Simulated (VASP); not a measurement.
**The (0 1 0) face of Cs2HgSe2 in VASP**

Wanted: how the (0 1 0) face of Cs2HgSe2 relaxes, and what it costs to take an electron out. The start is a cell from a database of measured crystal structures.

Program: VASP 6.6.1. Level of theory: r2SCAN with rVV10; plane waves and PAW (Hg, Cs_sv, Se), in the first sound run; inputs show where later runs differ. Results are calculated unless marked as measured.

Report form: the programs' logs are mostly left out.

## (1) The structure

Symmetry: Pbam, No. 55, orthorhombic system. The conventional cell has a = 8.185 Å, b = 10.330 Å, c = 4.711 Å, α = 90.00°, β = 90.00°, γ = 90.00°. Hg has 2 Se at 2.41 Å nearest. Nearest to Cs lie 6 Se at 3.66 to 3.72 Å and 1 Cs at 3.87 Å. Nearest to Se lie 1 Hg at 2.41 Å and 6 Cs at 3.66 to 3.72 Å. Farther neighbours and most contacts between anions are not listed.

Coordinates:

```cif
data_structure
_symmetry_space_group_name_H-M 'P 1'
_symmetry_Int_Tables_number 1
_cell_length_a 8.1849
_cell_length_b 10.3302
_cell_length_c 4.7112
_cell_angle_alpha 90.000
_cell_angle_beta 90.000
_cell_angle_gamma 90.000
_cell_volume 398.34
loop_
_atom_site_label
_atom_site_type_symbol
_atom_site_fract_x
_atom_site_fract_y
_atom_site_fract_z
_atom_site_occupancy
Hg1 Hg 0.00000 0.00000 0.00000 1
Hg2 Hg 0.50000 0.50000 0.00000 1
Cs3 Cs 0.10778 0.33311 0.50000 1
Cs4 Cs 0.89222 0.66689 0.50000 1
Cs5 Cs 0.60778 0.16689 0.50000 1
Cs6 Cs 0.39222 0.83311 0.50000 1
Se7 Se 0.26975 0.09445 0.00000 1
Se8 Se 0.73025 0.90555 0.00000 1
Se9 Se 0.76975 0.40555 0.00000 1
Se10 Se 0.23025 0.59445 0.00000 1
```

## (2) The bulk reference

The surface energy counts from the bulk crystal, run with the slab's cutoff and functional on a dense mesh.

INCAR

```
SYSTEM = Cs2HgSe2
PREC = Normal
ENCUT = 300
EDIFF = 1E-05
NELM = 120
ISMEAR = 0
SIGMA = 0.05
LREAL = Auto
ALGO = Normal
METAGGA = R2SCAN
LUSE_VDW = .TRUE.
IVDW_NL = 2
BPARAM = 11.95
CPARAM = 0.0093
LASPH = .TRUE.
NBANDS = 52
LORBIT = 11
LWAVE = .FALSE.
LCHARG = .FALSE.
KPAR = 4
```

POSCAR

```
Cs2HgSe2
1.0
    8.1849000000      0.0000000000      0.0000000000
    0.0000000000     10.3302000000      0.0000000000
    0.0000000000      0.0000000000      4.7112000000
Hg Cs Se
2 4 4
Direct
    0.0000000000      0.0000000000      0.0000000000
    0.5000000000      0.5000000000      0.0000000000
    0.1077800000      0.3331100000      0.5000000000
    0.8922200000      0.6668900000      0.5000000000
    0.6077800000      0.1668900000      0.5000000000
    0.3922200000      0.8331100000      0.5000000000
    0.2697500000      0.0944500000      0.0000000000
    0.7302500000      0.9055500000      0.0000000000
    0.7697500000      0.4055500000      0.0000000000
    0.2302500000      0.5944500000      0.0000000000
```

KPOINTS

```
Automatic mesh
0
Gamma
4 4 7
0 0 0
```

Potentials, in the order of the species: Hg, Cs_sv and Se (PBE family, release 64).

The run is started by

```
$ mpirun -np 4 vasp_std
```

Elapsed: 76 s, on 4 MPI ranks of Intel Xeon 6975P-C (Granite Rapids), shared host; peak memory 1.8 GiB; 5 min of CPU time.

The gap is read on the k-mesh alone, so it is an upper bound where the band edges lie off the mesh. The PAW data sets were made with PBE, which is usual practice but a small mismatch for other functionals.

Numbers from this step:

```
electronic cycles                               : 14
electrons                                       : 84
free energy (TOTEN)                             : -263.3691 eV
Fermi energy                                    : 0.5989 eV
labelled metallic, from the levels on this mesh : no
gap on the k-mesh                               : 2.287 eV
least direct gap on the k-mesh                  : 2.316 eV
```

Force by atom:

```tsv
atom	x (eV/Å)	y (eV/Å)	z (eV/Å)	size
Hg1	0.000	0.000	0.000	0.000
Hg2	0.000	0.000	0.000	0.000
Cs3	-0.007	0.000	0.000	0.007
Cs4	0.007	0.000	0.000	0.007
Cs5	-0.007	0.000	0.000	0.007
Cs6	0.007	0.000	0.000	0.007
Se7	0.282	0.114	0.000	0.304
Se8	-0.282	-0.114	0.000	0.304
Se9	0.282	-0.114	0.000	0.304
Se10	-0.282	0.114	0.000	0.304
```

The bulk cell was not relaxed and keeps forces of up to 0.30 eV/Å. A relaxed slab gains this strain too, so surface energies counted from it come out too low.

Energy at zero smearing: -263.36905 eV.

## (3) Surface relaxation

This step: r2SCAN with rVV10; plane waves and PAW (Cs_sv, Se, Hg) (VASP 6.6.1).

System of this step: Cs2HgSe2. The cell holds 20 atoms: 8 Cs, 8 Se and 4 Hg. Cell: a = 4.711 Å, b = 8.185 Å, c = 33.943 Å, α = 90.0°, β = 90.0°, γ = 90.0°. It derives from Cs2HgSe2. The (0 1 0) slab of Cs2HgSe2, cut from the database cell. Vacuum lies along c.

The free atoms relax, while those held by selective dynamics keep their cut positions.

Edit INCAR of step 2 so:

```diff
@@ -15,3 +15,3 @@
 LASPH = .TRUE.
-NBANDS = 52
+NBANDS = 104
 LORBIT = 11
@@ -19,2 +19,11 @@
 LCHARG = .FALSE.
-KPAR = 4
+NCORE = 4
+IBRION = 2
+NSW = 40
+ISIF = 2
+EDIFFG = -0.03
+POTIM = 0.4
+MAXMIX = 40
+IDIPOL = 3
+LDIPOL = .TRUE.
+DIPOL = 0.5 0.5 0.5
```

POSCAR

```
Cs2HgSe2
1.0
    4.7112000000      0.0000000000      0.0000000000
    0.0000000000      8.1849000000      0.0000000000
    0.0000000000      0.0000000000     33.9433141560
Cs Se Hg
8 8 4
Selective dynamics
Direct
    0.5000000000      0.8922200000      0.2209566200  F F F
    0.5000000000      0.1077800000      0.3225381600  F F F
    0.5000000000      0.6077800000      0.3731250300  F F F
    0.5000000000      0.3922200000      0.4747065700  F F F
    0.5000000000      0.8922200000      0.5252934300  T T T
    0.5000000000      0.1077800000      0.6268749700  T T T
    0.5000000000      0.6077800000      0.6774618400  T T T
    0.5000000000      0.3922200000      0.7790433800  T T T
    0.0000000000      0.2302500000      0.2430027800  F F F
    0.0000000000      0.7697500000      0.3004920000  F F F
    0.0000000000      0.2697500000      0.3951711900  F F F
    0.0000000000      0.7302500000      0.4526604100  F F F
    0.0000000000      0.2302500000      0.5473395900  T T T
    0.0000000000      0.7697500000      0.6048288100  T T T
    0.0000000000      0.2697500000      0.6995080000  T T T
    0.0000000000      0.7302500000      0.7569972200  T T T
    0.0000000000      0.5000000000      0.2717473900  F F F
    0.0000000000      0.0000000000      0.4239158000  F F F
    0.0000000000      0.5000000000      0.5760842000  T T T
    0.0000000000      0.0000000000      0.7282526100  T T T
```

KPOINTS

```
Automatic mesh
0
Gamma
3 2 1
0 0 0
```

The projector-augmented-wave data sets are Cs_sv, Se and Hg (PBE family, release 64).

The run is started by

```
$ mpirun -np 4 vasp_std
```

Elapsed: 21 min, on 4 MPI ranks; peak memory 1.3 GiB.

The run keeps the 2 symmetry operations of its start, so it cannot find a distortion of lower symmetry.

The steps of the relaxation (22 of 32):

```tsv
step	energy less that of the first step (eV)	largest force (eV/Å)
1	0.0000	0.4631
2	-0.0199	0.3190
4	-0.0352	0.2878
5	-0.0357	0.2738
7	-0.0510	0.2518
8	-0.0432	0.4959
10	-0.0558	0.1862
11	-0.0559	0.1843
13	-0.0604	0.0923
14	-0.0619	0.0771
16	-0.0632	0.1444
17	-0.0644	0.0610
19	-0.0649	0.0499
20	-0.0656	0.0525
22	-0.0658	0.0885
23	-0.0661	0.0596
25	-0.0669	0.0699
26	-0.0680	0.0331
28	-0.0686	0.0481
29	-0.0690	0.0377
31	-0.0696	0.0355
32	-0.0696	0.0244
```

The atoms that moved most (Å):

```tsv
atom	dx	dy	dz	length
Se15	0.000	0.011	0.173	0.173
Se16	0.000	-0.140	-0.080	0.161
Cs8	0.000	0.136	-0.016	0.137
Hg20	0.000	-0.080	0.047	0.093
Se14	0.000	0.070	-0.042	0.082
Cs7	0.000	-0.016	-0.079	0.081
Cs6	0.000	0.020	0.077	0.080
Se13	0.000	-0.015	0.041	0.044
```

Final coordinates:

```xyz
20
Lattice="4.7112 0.0000 0.0000 0.0000 8.1849 0.0000 0.0000 0.0000 33.9433" Properties=species:S:1:pos:R:3
Cs    2.3556    7.3027    7.5000
Cs    2.3556    0.8822   10.9480
Cs    2.3556    4.9746   12.6651
Cs    2.3556    3.2103   16.1131
Cs    2.3556    7.3386   17.8261
Cs    2.3556    0.9024   21.3553
Cs    2.3556    4.9589   22.9158
Cs    2.3556    3.3464   26.4271
Se    0.0000    1.8846    8.2483
Se    0.0000    6.3003   10.1997
Se    0.0000    2.2079   13.4134
Se    0.0000    5.9770   15.3648
Se    0.0000    1.8700   18.6196
Se    0.0000    6.3702   20.4875
Se    0.0000    2.2184   23.9164
Se    0.0000    5.8371   25.6147
Hg    0.0000    4.0925    9.2240
Hg    0.0000    0.0000   14.3891
Hg    0.0000    4.1267   19.5354
Hg    0.0000   -0.0802   24.7660
```

A gap read on the k-mesh alone can miss the band edges.

Numbers from this step:

```yaml
electronic_cycles: 203
electrons: 168
free_energy_toten: -525.2336 eV
fermi_energy: -0.7286 eV
dipole_moment: 0, 0, 0.03857 e·Å
gap_on_the_k_mesh: 2.049 eV
least_direct_gap_on_the_k_mesh: 2.056 eV
```

The run ended after 32 ionic steps, 0.070 eV below its first step, once the forces on the free atoms met EDIFFG = -0.03.

Only the dipole across the slab is computed (IDIPOL = 3); zeros along the plane are no results.

VASP counts the dipole in electrons times Å, so a positive number points the physical dipole along −c.

## (4) Vacuum level and density of states

A static run writes the electrostatic potential without exchange and correlation (LVHAR), which is flat in the vacuum and gives the level to count from. The dipole correction cancels the field that unlike faces would set up across the vacuum.

INCAR

```
SYSTEM = Cs2HgSe2
PREC = Normal
ENCUT = 300
EDIFF = 1E-06
NELM = 120
ISMEAR = 0
SIGMA = 0.05
LREAL = Auto
ALGO = Normal
METAGGA = R2SCAN
LUSE_VDW = .TRUE.
IVDW_NL = 2
BPARAM = 11.95
CPARAM = 0.0093
LASPH = .TRUE.
NBANDS = 128
LORBIT = 11
LWAVE = .TRUE.
LCHARG = .TRUE.
IDIPOL = 3
LDIPOL = .TRUE.
DIPOL = 0.5 0.5 0.5
LVHAR = .TRUE.
LVACPOTAV = .TRUE.
LELF = .TRUE.
NEDOS = 1500
```

POSCAR

```
Cs2HgSe2
1.0
    4.7112000000      0.0000000000      0.0000000000
    0.0000000000      8.1849000000      0.0000000000
    0.0000000000      0.0000000000     33.9433141560
Cs Se Hg
8 8 4
Direct
    0.5000000000      0.8922200000      0.2209566200
    0.5000000000      0.1077800000      0.3225381600
    0.5000000000      0.6077800000      0.3731250300
    0.5000000000      0.3922200000      0.4747065700
    0.5000000000      0.8965966956      0.5251725927
    0.5000000000      0.1102488318      0.6291457783
    0.5000000000      0.6058589568      0.6751206775
    0.5000000000      0.4088531329      0.7785658300
    0.0000000000      0.2302500000      0.2430027800
    0.0000000000      0.7697500000      0.3004920000
    0.0000000000      0.2697500000      0.3951711900
    0.0000000000      0.7302500000      0.4526604100
    0.0000000000      0.2284705180      0.5485490930
    0.0000000000      0.7782893681      0.6035786360
    0.0000000000      0.2710366222      0.7045989222
    0.0000000000      0.7131532014      0.7546318824
    0.0000000000      0.5000000000      0.2717473900
    0.0000000000      0.0000000000      0.4239158000
    0.0000000000      0.5041824179      0.5755314526
    0.0000000000      0.9902069658      0.7296289527
```

KPOINTS is that of step 3.

The run is started by

```
$ mpirun -np 4 vasp_std
```

Run time: 2.6 min. Hardware: 4 MPI ranks; peak memory 1.3 GiB; 10 min of CPU time.

Numbers from this step:

| Item | Value |
| --- | --- |
| electronic cycles | 25 |
| Fermi energy | -0.7817 eV |
| dipole moment | 0, 0, 0.03905 e·Å |
| vacuum levels | 2.518, 2.334 eV |
| ionisation potentials of the upper and lower face | 3.525, 3.341 eV |
| electron affinities of the upper and lower face | 1.476, 1.292 eV |

The density of states has structure finer than the step of the table below, so its rows give means over 0.5 eV, whole bins alone (the curve runs from -12.0 to 8.33 eV). Peaks (eV: height): total -8.14: 62.9, -6.92: 99.2, -6.66: 94.8, 5.72: 38.8; Cs p -9.36: 16.0, -8.14: 48.0; Cs d 5.72: 5.10, 5.98: 4.44, 6.33: 5.62, 6.50: 4.89; Se s -11.80: 15.8, -11.63: 15.4, -6.92: 2.95; Se p -3.87: 3.09, -1.95: 9.10, -1.26: 11.7, -0.73: 16.6.

Means over bins of 0.087 eV. The density of states by energy, zero at the valence-band top; means over each step; 7 of 8 lines; values in states/eV/cell:

```tsv
energy (eV)	total	Cs p	Cs d	Se s	Se p	Hg s	Hg p
-11.5	10.1	0.136	0.00282	6.97	0.0196	0.0222	0.244
-11.0	0	0	0	0	0	0	0
-10.5	0	0	0	0	0	0	0
-10.0	0	0	0	0	0	0	0
-9.5	6.29	4.75	0.00101	0.0360	0.0143	0.00325	0.00204
-9.0	13.7	10.3	0.00177	0.0826	0.0467	0.00935	0.00536
-8.5	38.1	28.0	0.00478	0.166	0.186	0.0256	0.0167
-8.0	37.9	29.1	0.00438	0.155	0.100	0.00488	0.00959
-7.5	0.0107	0.00585	0	2.6e-4	2.3e-4	0	0
-7.0	39.8	0.938	0.00574	1.18	1.18	0.00170	4.3e-4
-6.5	39.9	0.220	0.00196	0.182	0.217	0.00172	2.6e-4
-6.0	0.243	3.3e-4	0	2.9e-5	2.6e-5	1.6e-5	2.6e-6
-5.5	0	0	0	0	0	0	0
-5.0	0	0	0	0	0	0	0
-4.5	0.223	0.00391	2.5e-4	0.00702	0.0303	0.0819	1.1e-5
-4.0	13.5	0.179	0.0189	0.387	1.91	5.07	0.00530
-3.5	2.28	0.0215	0.00257	0.0650	0.333	0.876	0.00147
-3.0	0	0	0	0	0	0	0
-2.5	3.0e-4	0	0	0	1.2e-4	0	2.6e-5
-2.0	11.8	0.163	0.0447	0.0412	5.17	0.0120	1.18
-1.5	15.5	0.287	0.0858	0.0358	6.27	0.0179	0.763
-1.0	21.3	0.460	0.167	0.0222	8.86	0.0199	0.520
-0.5	24.2	0.480	0.167	0.0136	10.6	0.0206	0.161
0.0	7.20	0.0782	0.0528	0.00322	3.37	0.00750	0.0167
0.5	0	0	0	0	0	0	0
1.0	0	0	0	0	0	0	0
1.5	0	0	0	0	0	0	0
2.0	1.15	0.00441	0.0102	0.0650	0.169	0.0466	0.00303
2.5	8.88	0.134	0.241	0.199	1.28	0.364	0.459
3.0	15.6	0.212	0.520	0.236	1.65	0.549	1.10
3.5	15.6	0.207	0.551	0.179	1.38	0.600	1.03
4.0	12.4	0.101	0.708	0.0844	0.918	0.355	0.543
4.5	12.1	0.0867	1.11	0.0459	0.234	0.0660	0.238
5.0	22.0	0.205	2.66	0.209	0.467	0.111	0.494
5.5	28.3	0.343	3.88	0.301	0.736	0.258	0.738
6.0	27.2	0.366	3.78	0.289	0.702	0.417	0.317
6.5	27.9	0.310	4.18	0.187	0.931	0.248	0.302
7.0	4.75	0.0536	0.772	0.0348	0.203	0.00926	0.0499
7.5	0	0	0	0	0	0	0
```

The planar average of the electrostatic potential oscillates, so the rows of the table below give means over windows of 2.59 Å about each position, cut where the curve ends. Its maxima inside the range that stand out by 2 % of the span (Å: eV): 9.2: 0.683, 11.8: 0.460, 14.4: 0.666, 17.0: 0.469, 19.6: 0.581, 22.3: -0.0411, 24.8: 0.227. Its minima: 7.9: -2.26, 10.5: -2.23, 13.1: -2.27, 15.7: -2.27, 18.3: -2.15, 20.9: -1.98, 23.6: -1.50, 25.9: -2.02.

Zero at the Fermi level. The planar average of the electrostatic potential by height; means over each step:

height (Å), planar average of the electrostatic potential (eV) and a bar from the least value:
```
     1.29       3.13 #############################
     3.88       3.12 #############################
     6.47       1.62 ##################
     9.06      -1.04 
    11.65      -0.61 ###
    14.24      -1.05 
    16.84      -0.57 ###
    19.42      -1.04 
    22.02      -0.57 ###
    24.60      -1.05 
    27.20       1.37 #################
    29.78       3.30 ##############################
    32.38       3.30 ##############################
```

Density of states in the PAW spheres, an atom over height of the layer and energy from the Fermi level.

Ten even steps from '0' (0.00 states/eV) to '9' (2.19 states/eV), each cell a mean:
```
00000000000000000000
00000000000000000000
01000000000000000000
06010000000000002070
07020051500516002070
09130051600616006190
01040071600717006010
01070030300403009130
02190051500505003020
02130020200313002120
05250031300212004140
00000031300313000000
00000000000000000000
00000000000000000000
00000000000000000000
00000000000000000000
00000000000000000000
00100000000000001810
01920018100181001710
00400016100161000000
00000000000000000000
00000000000000000000
```
Columns: height of the layer (Å) from 7.5 to 26.4 (not evenly spaced); rows upwards: energy from the Fermi level (eV) from -4.9 to 0.5.

Force by atom:

```tsv
atom	x (eV/Å)	y (eV/Å)	z (eV/Å)	size
Cs1	0.000	0.170	0.203	0.265
Cs2	0.000	0.054	0.020	0.058
Cs3	0.000	-0.026	-0.006	0.026
Cs4	0.000	0.000	0.035	0.035
Cs5	0.000	0.011	-0.008	0.014
Cs6	0.000	-0.002	0.020	0.020
Cs7	0.000	-0.004	0.007	0.008
Cs8	0.000	0.009	-0.008	0.012
Se9	0.000	-0.272	-0.087	0.286
Se10	0.000	0.459	-0.050	0.462
Se11	0.000	0.288	-0.085	0.300
Se12	0.000	-0.292	0.102	0.310
Se13	0.000	0.019	0.000	0.019
Se14	0.000	-0.003	0.002	0.004
Se15	0.000	-0.008	-0.003	0.008
Se16	0.000	0.017	-0.017	0.024
Hg17	0.000	-0.407	-0.134	0.428
Hg18	0.000	0.003	0.006	0.006
Hg19	0.000	0.008	0.002	0.008
Hg20	0.000	-0.024	0.001	0.024
```

Valence density in the cb plane at fractional x = 0.000, with atoms of Se and Hg within 0.2 Å of it. It is the smooth field of the valence electrons, not physical close to the nuclei.

Ten steps, logarithmic in the rise over the least value, from '0' (-0.1 e/Å³) to '9' (5.2 e/Å³), each cell a mean:
```
22222222222222222222223333333322234689987533
22222222222222222222223334443332233468876433
22222222222222222222233445555433223345665543
22222222222222222222233456566533223334566654
22222222222222222222233465246543222334565565
22222222222222222222233465456543222334562365
22222222222222222222333456665433222334565565
22222222222222222222334555554433222334566654
22222222222222222223346776544332222233445543
22222222222222222223458988643322222223333333
22222222222222222223468998643322222333333332
22222222222222222233468998643222233333332222
22222222222222222233457887533223334444332222
22222222222222222334456665433223345555433222
22222222222222223345566544332233456666433222
22222222222222223356656543322233565256543222
22222222222222223456505653322233565456543322
22222222222222223356546643322233456665543322
22222222222222223345666543322233345555543332
22222222222222222334555433222223334567765332
22222222222222222233333333222222334578986432
22222222222222222223333333322222234689997533
```
Columns run along c (16.0 Å, from fractional 0.02 to 0.49 of the cell), rows up along b (8.2 Å). Atoms in or near the plane, at fractional coordinates: Se at (0.24, 0.23), Se at (0.30, 0.77), Se at (0.40, 0.27), Se at (0.45, 0.73), Hg at (0.27, 0.50), Hg at (0.42, 0.00).

ELF in the cb plane at fractional x = 0.000, with atoms of Se and Hg within 0.2 Å of it. It is the smooth field of the valence electrons, not physical close to the nuclei.

Ten even steps from '0' (0.00) to '9' (0.90), each cell a mean:
```
00000000013443210002342001332100000001245432
00000001367887641001344223334310000015788876
00000003799999874100233345667641000048999988
00000015899989997200123468889873000169998799
00000025899658998400024787679985100268985599
00000024688658998300036897469996100247885699
00000112467889986200037999789985100134688899
00001122345778874100026999999873001223456777
00011234433445431000003789887631002343234444
00212344101332210000000246654210013431013322
00211243030243100000000001110000013420203421
12222233000343100012344210000000122320014421
23333433223432100246788752000001233332234320
34567766543321002678999985100002566654333210
45789988764210014899889997300015898887542100
56899976886410016999758997300037998668763100
56899855898520015999757875300048998558985200
46899977998620004899878753200037998789985100
34689999998510002678876533210015899999984100
12457788985200000245444334321002578899751000
00123456541000000122332002432000134565310000
00000111100000000012341211432000001111000000
```
Columns run along c (16.0 Å, from fractional 0.17 to 0.65 of the cell), rows up along b (8.2 Å). Atoms in or near the plane, at fractional coordinates: Se at (0.24, 0.23), Se at (0.30, 0.77), Se at (0.40, 0.27), Se at (0.45, 0.73), Se at (0.55, 0.23), Se at (0.60, 0.78), Hg at (0.27, 0.50), Hg at (0.42, 0.00), Hg at (0.58, 0.50).

Electrostatic potential energy in the cb plane at fractional x = 0.000, with atoms of Se and Hg within 0.2 Å of it. With pseudopotentials it is smooth inside the atoms' cores, unlike the true potential.

Ten even steps from '0' (-46 eV) to '9' (4 eV), each cell a mean:
```
99999986434579999999999999999999999754346899
99999987655689999999999999889999999865457899
99999998877789999999999985358999999987678999
79999999987435899999999840005899999998866789
59999999983000599999999821512899999999610159
69999999971140389999999830104899999998303128
89999999982020499999999873137999999998304128
99999999997213799999998877889999999999610059
99999999999888999999986667899999999999976789
99999999999999999999875445799999999999999999
99999999999999999999864335799999999999999999
99999999999999999999864345799999999999999999
99999999999999999999976556899999999999999999
99999755799999999999887778999999997557999999
99997200289999999998536899999999971002899999
99996043069999999983000599999999950430699999
99996011069999999971250389999999960110799999
99998411489999999982020599999999984114899999
99999877788999999996213899999999998777899999
99999987666789999999878999999999999876678999
99999986544689999999999999999999999865457899
99999986433579999999999999999999999754346899
```
Columns run along c (16.0 Å, from fractional 0.33 to 0.80 of the cell; values clipped at the 3rd and 97th percentile), rows up along b (8.2 Å). Atoms in or near the plane, at fractional coordinates: Se at (0.40, 0.27), Se at (0.45, 0.73), Se at (0.55, 0.23), Se at (0.60, 0.78), Se at (0.70, 0.27), Se at (0.75, 0.71), Hg at (0.42, 0.00), Hg at (0.58, 0.50), Hg at (0.73, 0.99).

The density of states holds every band computed, so its fall toward the upper end of the range is no gap.

The map of layer states is cut here 0.5 eV above the Fermi level, so it leaves out the states above that, and it starts at -5 eV, leaving out a taller peak below that would set the scale.

The vacuum level lies 3.53 eV above the highest filled level at the upper face; the two faces differ by 0.18 eV, the step that the slab's dipole of 0.039 e·Å makes.

VASP counts the dipole in electrons times Å, so a positive number points the physical dipole along −c.

The program found no field-free point at its default tolerance, but its printed level agrees with the flat part of the planar average.

(Continued in part 2 of 2.)

[Lines on the potential files, build, host, timing and source positions are cut from VASP's logs without a mark.]

[Logs are printed without paths, hosts, clocks, repeated set-up lines and the standing remarks that a program may print on its own settings, such as how far it seeks lower states.]

[Hosts, paths, dates, database ids (printed as entryN), source tags and the programs' standing remarks are cut or masked in the printed files.]

[In band tables of VASP the shares of atoms and orbitals are scaled to a sum of 1 inside the atoms' spheres.]

[Runs that stopped without an error message from VASP are left out.]
